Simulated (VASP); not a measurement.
Input of a VASP 6.6.1 run:

The input INCAR:

```
SYSTEM = Cd3Pt7
PREC     = Accurate       ! precision mode
ENCUT    = 520            ! plane-wave cutoff, eV
EDIFF    = 1E-6           ! SCF threshold, eV
ISMEAR   = 0              ! smearing method
SIGMA    = 0.05           ! smearing width, eV
LREAL    = .False.        ! projectors in reciprocal space
LASPH    = .True.         ! aspherical terms in the spheres
NELM     = 100            ! most SCF steps
ALGO     = Normal         ! electronic algorithm
ISIF     = 2              ! what is computed and relaxed
LWAVE    = .False.        ! write WAVECAR
LCHARG   = .True.         ! write CHGCAR
LDIPOL   = .True.       
IDIPOL   = 3            
DIPOL    = 0.5 0.5 0.500
GGA      = PE             ! functional
LELF     = .True.         ! ELF
LVHAR    = .True.       
LVACPOTAV= .True.
```

Contents of KPOINTS:

```
regular mesh
0
Gamma
  7 7 1
  0 0 0
```

Contents of POSCAR:

```
Cd3Pt7
1.0
    4.0107275700      0.0000000000      0.0000000000
    0.0000000000      4.0107275700      0.0000000000
    0.0000000000      0.0000000000     23.0214551400
Cd Pt
3 7
Direct
    0.0000000000      0.0000000000      0.3257830556
    0.0000000000      0.0000000000      0.5000000000
    0.0000000000      0.0000000000      0.6742169444
    0.5000000000      0.5000000000      0.3257830556
    0.0000000000      0.5000000000      0.4128915278
    0.5000000000      0.0000000000      0.4128915278
    0.5000000000      0.5000000000      0.5000000000
    0.0000000000      0.5000000000      0.5871084722
    0.5000000000      0.0000000000      0.5871084722
    0.5000000000      0.5000000000      0.6742169444
```

Potentials or basis: VASP PAW PBE potentials, release 64 (Cd, Pt).

Command:

```console
$ cat potpaw_PBE.64/Cd/POTCAR potpaw_PBE.64/Pt/POTCAR > POTCAR
$ mpirun -np 1 vasp_std > vasp.out
```

(1) What does it give for the work function of the upper face?

(2) Estimate the work function of the lower face.

(3) Estimate the largest force.

(4) Estimate the band gap on the k mesh.

Results:

(1) 4.89 eV.

(2) 4.89 eV.

(3) 1.068 eV/Å.

(4) none (metal or under the smearing width).

Cost: the VASP run behind this needed 3.3 min on one MPI rank of Intel Xeon 6975P-C (Granite Rapids). The host was shared with other jobs, which can slow a run.
